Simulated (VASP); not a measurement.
# AgI (Fm-3m): band edges, masses and strain, part 6 of 6

Wanted: where the band edges of AgI lie, how heavy the carriers are and how strain moves the gap. The start is a computed cell from the Materials Project.

VASP 6.6.1, plane waves and PAW; the level of theory is named at each step.

So far, least gap on mesh and path (eV): step 3 (bands on a dense mesh) 0.539; step 8 (bands on the mesh of the strain series) 0.539; step 10 (bands of the strained cell, strain hydrostatic -0.5 %) 0.501; step 12 (bands of the strained cell, strain hydrostatic 0.5 %) 0.576; step 14 (bands of the strained cell, strain along x -0.5 %) 0.503.

## Step 16: Bands of the strained cell, strain along x 0.5 %

Level of this step: LDA; plane waves and PAW (Ag, I) (VASP).

File INCAR:

```
SYSTEM = AgI
PREC = Accurate
ENCUT = 400
EDIFF = 1E-06
NELM = 100
ISMEAR = 0
SIGMA = 0.02
LREAL = .FALSE.
ALGO = Normal
GGA = CA
NBANDS = 21
LASPH = .TRUE.
LORBIT = 11
LWAVE = .FALSE.
LCHARG = .FALSE.
KPAR = 4
ISIF = 2
```

File POSCAR:

```
AgI
1.0
    0.0000000000      3.0845000000      3.0845000000
    3.0999225000      0.0000000000      3.0845000000
    3.0999225000      3.0845000000      0.0000000000
Ag I
1 1
Direct
    0.0000000000      0.0000000000      0.0000000000
    0.5000000000      0.5000000000      0.5000000000
```

File KPOINTS:

```
Automatic mesh
0
Gamma
8 8 8
0 0 0
```

File KPOINTS_OPT:

```
Line mode
16
Line-mode
Reciprocal
  0.00000000   0.00000000   0.00000000 GAMMA
  0.50000000   0.00000000   0.50000000 X

  0.50000000   0.00000000   0.50000000 X
  0.25248137  -0.24751863   0.50000000 Y

  0.25248137  -0.24751863   0.50000000 Y
  0.00000000  -0.37375931   0.37375931 S

  0.00000000  -0.37375931   0.37375931 S
  0.00000000   0.00000000   0.00000000 GAMMA

  0.00000000   0.00000000   0.00000000 GAMMA
  0.00000000   0.50000000   0.50000000 Z

  0.00000000   0.50000000   0.50000000 Z
  0.00000000   0.37375931   0.62624069 S1

  0.00000000   0.37375931   0.62624069 S1
  0.00000000   0.00000000   0.50000000 N

  0.00000000   0.00000000   0.50000000 N
  0.50000000   0.25000000   0.75000000 P

  0.50000000   0.25000000   0.75000000 P
  0.25248137   0.50000000   0.75248137 Y1

  0.25248137   0.50000000   0.75248137 Y1
  0.00000000   0.50000000   0.50000000 Z

  0.50000000   0.00000000   0.50000000 X
  0.50000000   0.25000000   0.75000000 P
```

Potentials, in the order of the species: Ag and I (LDA family, release 64).

Launch:

```console
$ mpirun -np 4 vasp_std
```

The program printed:

```text
[... set-up lines as in an earlier step ...]
 entering main loop
       N       E                     dE             d eps       ncg     rms          rms(c)
DAV:   1     0.799729958135E+02    0.79973E+02   -0.64674E+03  2574   0.587E+02
DAV:   2    -0.289800141742E+01   -0.82871E+02   -0.76395E+02  2854   0.152E+02
DAV:   3    -0.596451953090E+01   -0.30665E+01   -0.30493E+01  3041   0.289E+01
DAV:   4    -0.600240307380E+01   -0.37884E-01   -0.37878E-01  3072   0.328E+00
[...]
DAV:   9    -0.590294941310E+01    0.52633E-04   -0.82727E-05  3409   0.103E-01    0.406E-02
DAV:  10    -0.590295090985E+01   -0.14968E-05   -0.11439E-05  2823   0.265E-02    0.108E-02
DAV:  11    -0.590295127641E+01   -0.36656E-06   -0.14918E-06  2880   0.689E-03
   1 F= -.59029513E+01 E0= -.59029513E+01  d E =-.396172E-15
 Start KPOINTS_OPT (optional k-point list driver)
k-point batch [1-59\176]
       N       E                     dE             ncg
DAV:   1     0.532819350967E+04   -0.20536E+05     2574
DAV:   2     0.562167555474E+03   -0.47660E+04     2858
DAV:   3     0.396998110504E+03   -0.16517E+03     3033
DAV:   4     0.394853452281E+03   -0.21447E+01     3124
DAV:   5     0.394816339533E+03   -0.37113E-01     3211
DAV:   6     0.394815209615E+03   -0.11299E-02     2998
DAV:   7     0.394815173139E+03   -0.36476E-04     2986
DAV:   8     0.394815172047E+03   -0.10922E-05     2133
DAV:   9     0.394815171924E+03   -0.12241E-06     2009
[...]
k-point batch [119-176\176]
       N       E                     dE             ncg
DAV:   1     0.549184334857E+04   -0.25790E+05     2524
DAV:   2     0.859151097573E+03   -0.46327E+04     2762
DAV:   3     0.702379203432E+03   -0.15677E+03     3050
DAV:   4     0.700239076068E+03   -0.21401E+01     2989
DAV:   5     0.700197543702E+03   -0.41532E-01     3138
DAV:   6     0.700196227146E+03   -0.13166E-02     2900
DAV:   7     0.700196183815E+03   -0.43331E-04     3051
DAV:   8     0.700196182477E+03   -0.13385E-05     2151
DAV:   9     0.700196182351E+03   -0.12602E-06     1983
```

Elapsed: 14 s, on 4 MPI ranks of Intel Xeon 6975P-C (Granite Rapids), shared host; peak memory 0.77 GiB; 52 s of CPU time.

Parts of OUTCAR (step 16):

```text
  Total       -2.0094356     -1.9991915     -1.9991915     -0.0000000      0.0000000     -0.0000000
  in kB      -54.5800960    -54.3018470    -54.3018470     -0.0000000      0.0000000     -0.0000000
  external PRESSURE =     -54.3945967 kB  Pullay stress =       0.0000000 kB

 POSITION                                       TOTAL-FORCE (eV/Angst)
 -----------------------------------------------------------------------------------
      0.00000      0.00000      0.00000         0.000000      0.000000      0.000000
      3.09992      3.08450      3.08450         0.000000     -0.000000     -0.000000
 -----------------------------------------------------------------------------------
    total drift:                                0.000000      0.000000      0.000000

  FREE ENERGIE OF THE ION-ELECTRON SYSTEM (eV)
  ---------------------------------------------------
  free  energy   TOTEN  =        -5.9029512764 eV

  energy  without entropy=       -5.9029512764  energy(sigma->0) =       -5.90295128

[... 2 parts as in an earlier step ...]

[... 1 further part left out ...]
[key lines of the parts left out:]
E-fermi :   4.3714
```

The run ends at a pressure of -5.44 GPa.

## Step 17: Deformation of the gap

This step: gap under strain, LDA; plane waves and PAW (VASP 6.6.1).

The slopes are differences of the gaps above.

This step runs nothing: it gathers the runs above.

Linear strain along the axis, or along all three, without spin-orbit coupling; gaps are the least on mesh and path; a direction without two finished runs is left out; the two slopes differ by curvature, or where strain splits an edge or moves it to another point. Gap under strain:

```tsv
strain	gap at -0.5 % (eV)	gap unstrained (eV)	gap at +0.5 % (eV)	slope under compression (eV per unit strain)	slope under tension (eV per unit strain)
hydrostatic	0.5011	0.5389	0.5758	7.56	7.38
along x	0.5034	0.5389	0.5329	7.1	-1.2
```

## Step 18: Orbitals for bands with HSE06

This step: PBE; plane waves and PAW (Ag, I) (VASP 6.6.1).

The hybrid starts from PBE orbitals, which saves many expensive cycles.

File INCAR:

```
SYSTEM = AgI
PREC = Accurate
ENCUT = 400
EDIFF = 1E-05
NELM = 100
ISMEAR = 0
SIGMA = 0.02
LREAL = .FALSE.
ALGO = Normal
GGA = PE
NBANDS = 15
LASPH = .TRUE.
LORBIT = 11
LWAVE = .TRUE.
LCHARG = .FALSE.
KPAR = 4
```

File POSCAR:

```
AgI
1.0
    0.0000000000      3.0845000000      3.0845000000
    3.0845000000      0.0000000000      3.0845000000
    3.0845000000      3.0845000000      0.0000000000
Ag I
1 1
Direct
    0.0000000000      0.0000000000      0.0000000000
    0.5000000000      0.5000000000      0.5000000000
```

File KPOINTS:

```
Automatic mesh
0
Gamma
4 4 4
0 0 0
```

Launch:

```console
$ mpirun -np 4 vasp_std
```

The program printed:

```text
[banner, memory and clock lines left out]
running    4 mpi-ranks, on    1 nodes
 distrk:  each k-point on    1 cores,    4 groups
 distr:  one band on    1 cores,    1 groups

 POSCAR found type information on POSCAR AgI
 POSCAR found :  2 types and       2 ions
|                                                                             |
|               ----> ADVICE to this user running VASP <----                  |
|                                                                             |
|     You enforced a specific xc type in the INCAR file but a different       |
|     [... a line on the potential file left out ...]
|     I HOPE YOU KNOW WHAT YOU ARE DOING!                                     |
|                                                                             |

 LDA part: xc-table for (Slater+PW92), standard interpolation
 POSCAR, INCAR and KPOINTS ok, starting setup
 FFT: planning ... GRIDC
 FFT: planning ... GRID_SOFT
 FFT: planning ... GRID
 WAVECAR not read
 entering main loop
       N       E                     dE             d eps       ncg     rms          rms(c)
DAV:   1     0.773496341743E+02    0.77350E+02   -0.66823E+03   240   0.827E+02
DAV:   2    -0.184157396324E+01   -0.79191E+02   -0.73758E+02   275   0.181E+02
DAV:   3    -0.457270307881E+01   -0.27311E+01   -0.27237E+01   296   0.353E+01
DAV:   4    -0.460918545521E+01   -0.36482E-01   -0.36480E-01   352   0.406E+00
DAV:   5    -0.460933250944E+01   -0.14705E-03   -0.14705E-03   310   0.197E-01    0.518E+00
DAV:   6    -0.455348582428E+01    0.55847E-01   -0.82031E-02   275   0.425E+00    0.366E+00
DAV:   7    -0.454802586743E+01    0.54600E-02   -0.42367E-02   254   0.146E+00    0.882E-01
DAV:   8    -0.454810772818E+01   -0.81861E-04   -0.33022E-03   282   0.535E-01    0.297E-01
DAV:   9    -0.454809582157E+01    0.11907E-04   -0.59918E-04   283   0.184E-01    0.670E-02
DAV:  10    -0.454809732799E+01   -0.15064E-05   -0.15575E-05   262   0.546E-02
   1 F= -.45480973E+01 E0= -.45480973E+01  d E =-.346002E-12
 writing wavefunctions
```

Elapsed: 2 s, on 4 MPI ranks; peak memory 0.56 GiB.

From OUTCAR (step 18):

```text
   k-points           NKPTS =      8   k-points in BZ     NKDIM =      8   number of bands    NBANDS=     15

   NELECT =      18.0000    total number of electrons

 E-fermi :   4.7075

 k-point     1 :       0.0000    0.0000    0.0000
  band No.  band energies     occupation
    ...
      5       1.5348      2.00000
      6       1.5348      2.00000
      7       3.3572      2.00000
      8       3.3572      2.00000
      9       3.3572      2.00000
     10       5.5992      0.00000
     11      12.7825      0.00000
     12      12.7825      0.00000
     13      12.7825      0.00000
     14      13.9627      0.00000
    ...

  Total       -0.0349987     -0.0349987     -0.0349987      0.0000000      0.0000000      0.0000000
  in kB       -0.9553834     -0.9553834     -0.9553834      0.0000000      0.0000000      0.0000000
  external PRESSURE =      -0.9553834 kB  Pullay stress =       0.0000000 kB

  FREE ENERGIE OF THE ION-ELECTRON SYSTEM (eV)
  ---------------------------------------------------
  free  energy   TOTEN  =        -4.5480973280 eV

  energy  without entropy=       -4.5480973280  energy(sigma->0) =       -4.54809733

[... 7 parts as in an earlier step ...]

[... 10 further parts left out ...]
```

The PAW data sets were made with LDA, a small mismatch for this functional.

A gap read on the k-mesh alone can miss the band edges.

This step gave:

| Quantity | Value |
| --- | --- |
| SCF cycles | 10 |
| bands | 15 |
| irreducible k-points | 8 |
| symmetry operations | 48 |
| free energy (TOTEN) | -4.548 eV |
| Fermi energy | 4.707 eV |
| pressure | -0.09554 GPa |
| valence top at k | 0.5, 0, 0 |
| gap on the k-mesh | 0.7406 eV |
| least direct gap on the k-mesh | 2.242 eV |

At this level the gap is 0.74 eV on the k-mesh of the self-consistent run, which can miss the band edges.

## Step 19: Bands with HSE06

This step: HSE06; plane waves and PAW (Ag, I) (VASP 6.6.1).

A quarter of screened exact exchange corrects much of the semilocal gap error; its cost forces a coarser mesh.

File INCAR:

```
SYSTEM = AgI
PREC = Accurate
ENCUT = 400
EDIFF = 1E-06
NELM = 100
ISMEAR = 0
SIGMA = 0.02
LREAL = .FALSE.
ALGO = Normal
LHFCALC = .TRUE.
AEXX = 0.25
GGA = PE
HFSCREEN = 0.2
LASPH = .TRUE.
NBANDS = 15
PRECFOCK = Fast
LORBIT = 11
LWAVE = .FALSE.
LCHARG = .FALSE.
KPAR = 4
ISIF = 2
```

POSCAR is that of step 18.

KPOINTS is that of step 18.

File KPOINTS_OPT:

```
Line mode
8
Line-mode
Reciprocal
  0.00000000   0.00000000   0.00000000 GAMMA
  0.50000000   0.00000000   0.50000000 X

  0.50000000   0.00000000   0.50000000 X
  0.50000000   0.25000000   0.75000000 W

  0.50000000   0.25000000   0.75000000 W
  0.37500000   0.37500000   0.75000000 K

  0.37500000   0.37500000   0.75000000 K
  0.00000000   0.00000000   0.00000000 GAMMA

  0.00000000   0.00000000   0.00000000 GAMMA
  0.50000000   0.50000000   0.50000000 L

  0.50000000   0.50000000   0.50000000 L
  0.62500000   0.25000000   0.62500000 U

  0.62500000   0.25000000   0.62500000 U
  0.50000000   0.25000000   0.75000000 W

  0.50000000   0.25000000   0.75000000 W
  0.50000000   0.50000000   0.50000000 L

  0.50000000   0.50000000   0.50000000 L
  0.37500000   0.37500000   0.75000000 K

  0.62500000   0.25000000   0.62500000 U
  0.50000000   0.00000000   0.50000000 X
```

The run starts from files that an earlier step left in the folder.

Launch:

```console
$ mpirun -np 4 vasp_std
```

The program printed:

```text
[banner, memory and clock lines left out]
running    4 mpi-ranks, on    1 nodes
 distrk:  each k-point on    1 cores,    4 groups
 distr:  one band on    1 cores,    1 groups

 POSCAR found type information on POSCAR AgI
 POSCAR found :  2 types and       2 ions
 [... a notice as in an earlier step ...]

 LDA part: xc-table for (Slater+PW92), standard interpolation
 found WAVECAR, reading the header
 POSCAR, INCAR and KPOINTS ok, starting setup
 FFT: planning ... GRIDC
 FFT: planning ... GRID_SOFT
 FFT: planning ... GRID
 reading WAVECAR
 the WAVECAR file was read successfully
 initial charge from wavefunction
 entering main loop
       N       E                     dE             d eps       ncg     rms          rms(c)
DAV:   1    -0.556862459689E+01   -0.55686E+01   -0.54976E-01   240   0.828E+00    0.333E+00
DAV:   2    -0.556966380899E+01   -0.10392E-02   -0.85371E-02   254   0.331E+00    0.272E+00
DAV:   3    -0.556899001720E+01    0.67379E-03   -0.86231E-03   289   0.106E+00    0.166E+00
DAV:   4    -0.556892458885E+01    0.65428E-04   -0.49739E-04   275   0.179E-01    0.916E-01
DAV:   5    -0.556884842401E+01    0.76165E-04   -0.42972E-05   300   0.740E-02    0.533E-01
DAV:   6    -0.556882989232E+01    0.18532E-04   -0.21821E-05   283   0.394E-02    0.312E-01
DAV:   7    -0.556882553444E+01    0.43579E-05   -0.46510E-06   268   0.170E-02    0.186E-01
DAV:   8    -0.556882451130E+01    0.10231E-05   -0.11750E-06   240   0.872E-03    0.110E-01
DAV:   9    -0.556882418086E+01    0.33044E-06   -0.45784E-07   148   0.580E-03
   1 F= -.55688242E+01 E0= -.55688242E+01  d E =-.436128E-26
 Start KPOINTS_OPT (optional k-point list driver)
k-point batch [1-8\80]
       N       E                     dE             ncg
DAV:   1     0.806100852230E+03   -0.15877E+04      240
DAV:   2    -0.113241013887E+02   -0.81742E+03      268
DAV:   3    -0.530964181337E+02   -0.41772E+02      296
DAV:   4    -0.537887187911E+02   -0.69230E+00      353
DAV:   5    -0.537930106970E+02   -0.42919E-02      303
DAV:   6    -0.537930302607E+02   -0.19564E-04      344
DAV:   7    -0.537930304068E+02   -0.14615E-06      218
[...]
k-point batch [73-80\80]
       N       E                     dE             ncg
DAV:   1     0.720154241106E+03   -0.32162E+04      248
DAV:   2    -0.469855507269E+02   -0.76714E+03      282
DAV:   3    -0.791201018698E+02   -0.32135E+02      282
DAV:   4    -0.796058855041E+02   -0.48578E+00      367
DAV:   5    -0.796092222152E+02   -0.33367E-02      303
DAV:   6    -0.796092384635E+02   -0.16248E-04      329
DAV:   7    -0.796092386167E+02   -0.15328E-06      219
```

Elapsed: 1.7 min, on 4 MPI ranks; peak memory 1 GiB.

From OUTCAR (step 19):

```text
   k-points           NKPTS =      8   k-points in BZ     NKDIM =     64   number of bands    NBANDS=     15

   NELECT =      18.0000    total number of electrons

  exchange ACFDT corr.  =         0.00000000  see jH, gK, PRB 81, 115126

 E-fermi :   3.9920

 k-point     1 :       0.0000    0.0000    0.0000
  band No.  band energies     occupation
    ...
      5       0.0869      2.00000
      6       0.0869      2.00000
      7       2.6682      2.00000
      8       2.6682      2.00000
      9       2.6682      2.00000
     10       6.0196      0.00000
     11      13.1827      0.00000
     12      13.1827      0.00000
     13      13.1827      0.00000
     14      14.3578      0.00000
    ...

  Total       -0.1173604     -0.1173604     -0.1173604     -0.0000000      0.0000000     -0.0000000
  in kB       -3.2036704     -3.2036704     -3.2036704     -0.0000000      0.0000000     -0.0000000
  external PRESSURE =      -3.2036704 kB  Pullay stress =       0.0000000 kB

 POSITION                                       TOTAL-FORCE (eV/Angst)
 -----------------------------------------------------------------------------------
      0.00000      0.00000      0.00000        -0.000000      0.000000     -0.000000
      3.08450      3.08450      3.08450         0.000000     -0.000000      0.000000
 -----------------------------------------------------------------------------------
    total drift:                                0.000000      0.000001      0.000002

  FREE ENERGIE OF THE ION-ELECTRON SYSTEM (eV)
  ---------------------------------------------------
  free  energy   TOTEN  =        -5.5688241809 eV

  energy  without entropy=       -5.5688241809  energy(sigma->0) =       -5.56882418

[... 7 parts as in an earlier step ...]

[... 9 further parts left out ...]
```

The k-mesh is coarse for exact exchange; levels may shift by about 0.1 eV on a finer one.

This step gave:

* SCF cycles: 9
* free energy (TOTEN): -5.569 eV
* Fermi energy: 3.992 eV
* pressure: -0.3204 GPa
* least gap on mesh and path: 1.921 eV
* least direct gap on mesh and path: 3.351 eV
* valence top at k: 0.5, 0.5, 0.5

Electronic bands along the path, in eV, zero at the valence-band top; v1 is the highest filled band, c1 the lowest empty one:

```tsv
point	v4	v3	v2	v1	c1	c2	c3	c4
Γ	-3.76	-1.18	-1.18	-1.18	2.17	9.34	9.34	9.34
0.57 of the way	-3.71	-2.03	-1.73	-1.73	3.60	7.19	7.75	9.71
X	-3.50	-3.33	-2.30	-2.30	1.92	6.64	10.60	11.38
0.43 of the way	-3.40	-3.29	-2.39	-2.09	2.62	6.93	9.71	9.91
W	-3.43	-2.78	-2.78	-1.92	4.27	7.26	8.16	8.16
0.43 of the way	-3.49	-2.92	-2.63	-1.69	3.88	7.30	8.16	8.77
K	-3.53	-2.98	-2.61	-1.29	3.31	7.19	9.23	9.23
0.57 of the way	-3.65	-2.42	-1.54	-0.23	4.63	7.00	7.66	7.77
Γ	-3.76	-1.18	-1.18	-1.18	2.17	9.34	9.34	9.34
0.43 of the way	-3.69	-2.54	-0.68	-0.68	3.91	7.55	8.25	8.25
L	-3.57	-3.05	0.00	0.00	4.48	6.61	6.61	7.44
0.57 of the way	-3.56	-3.03	-1.49	-0.59	4.43	6.35	7.77	8.73
U	-3.53	-2.98	-2.61	-1.29	3.31	7.19	9.23	9.23
0.43 of the way	-3.52	-2.95	-2.62	-1.55	3.67	7.26	8.44	8.96
W	-3.43	-2.78	-2.78	-1.92	4.27	7.26	8.16	8.16
0.57 of the way	-3.56	-3.04	-1.16	-0.54	5.03	5.59	7.62	8.68
L	-3.57	-3.05	0.00	0.00	4.48	6.61	6.61	7.44
0.57 of the way	-3.56	-3.03	-1.49	-0.59	4.43	6.35	7.77	8.73
K	-3.53	-2.98	-2.61	-1.29	3.31	7.19	9.23	9.23
jump to U	-3.53	-2.98	-2.61	-1.29	3.31	7.19	9.23	9.23
0.57 of the way	-3.42	-3.37	-2.42	-2.05	2.26	6.78	10.25	10.76
X	-3.50	-3.33	-2.30	-2.30	1.92	6.64	10.60	11.38
```

Of the projections kept (Ag, I), the largest for each band there; the rest of the weight can lie on other orbitals:

```tsv
point	v4	v3	v2	v1	c1	c2	c3	c4
Γ	Ag 1.00	I 0.97	I 0.97	I 0.97	Ag 0.65	I 0.65	I 0.65	I 0.65
X	Ag 1.00	Ag 0.97	I 0.92	I 0.92	Ag 0.87	Ag 0.53	I 0.79	Ag 0.60
W	Ag 0.97	Ag 0.54	Ag 0.54	Ag 0.61	Ag 0.62	Ag 0.68	I 0.78	I 0.78
K	Ag 1.00	Ag 0.70	Ag 0.68	I 0.63	Ag 0.75	I 0.65	Ag 0.55	I 0.83
Γ	Ag 1.00	I 0.97	I 0.97	I 0.97	Ag 0.65	I 0.65	I 0.65	I 0.65
L	Ag 1.00	Ag 0.89	I 0.64	I 0.64	I 0.52	Ag 0.64	Ag 0.64	Ag 0.65
```

At this level the gap is 1.92 eV.

## Step 20: Outcome

| Item | Value |
| --- | --- |
| gap, LDA | 0.539 eV |
| gap with spin-orbit coupling | 0.288 eV |
| gap, HSE06 without spin-orbit coupling | 1.92 eV |
| electron masses, over the table's valid entries, with spin-orbit coupling | 0.22 to 0.42 electron masses |
| hole masses, over the table's valid entries, with spin-orbit coupling | 0.38 to 0.38 electron masses |
| mean electronic dielectric constant | 7.81 |

**Reading.** In this Fm-3m structure the LDA gap is 0.54 eV and indirect; the smallest direct gap is 2.02 eV. Spin-orbit coupling changes the gap by -250 meV on the same mesh. HSE06, on a coarser mesh, gives 1.92 eV, 1.38 eV more. The masses of the two step lengths differ by up to 2 %, so the edges with valid masses are near parabolic there; other directions were not tested. The strain series leaves spin-orbit coupling out, which changes how the degenerate or nearly degenerate top splits under uniaxial strain, so those slopes would differ with it. An edge lies off the Cartesian axes of reciprocal space, where x, y and z need not be principal axes, so masses along them can mix longitudinal and transverse values. Stretching all axes by 0.5 % moves the gap by +37 meV. Where a small direct gap sets a mass, a semilocal functional that makes the gap too small makes the mass too light; phonons, excitons and temperature are left out.

[Lines on the potential files, build, host, timing and source positions are cut from VASP's logs without a mark.]

[Logs are printed without paths, hosts, clocks, repeated set-up lines and the standing remarks that a program may print on its own settings, such as how far it seeks lower states.]

[Hosts, paths, dates, database ids (printed as entryN), source tags and the programs' standing remarks are cut or masked in the printed files.]

[In band tables of VASP the shares of atoms and orbitals are scaled to a sum of 1 inside the atoms' spheres.]

[Gaps and slopes under strain along one axis are those of the sampled path and mesh points; where strain splits equal valleys, another of them can be the edge.]
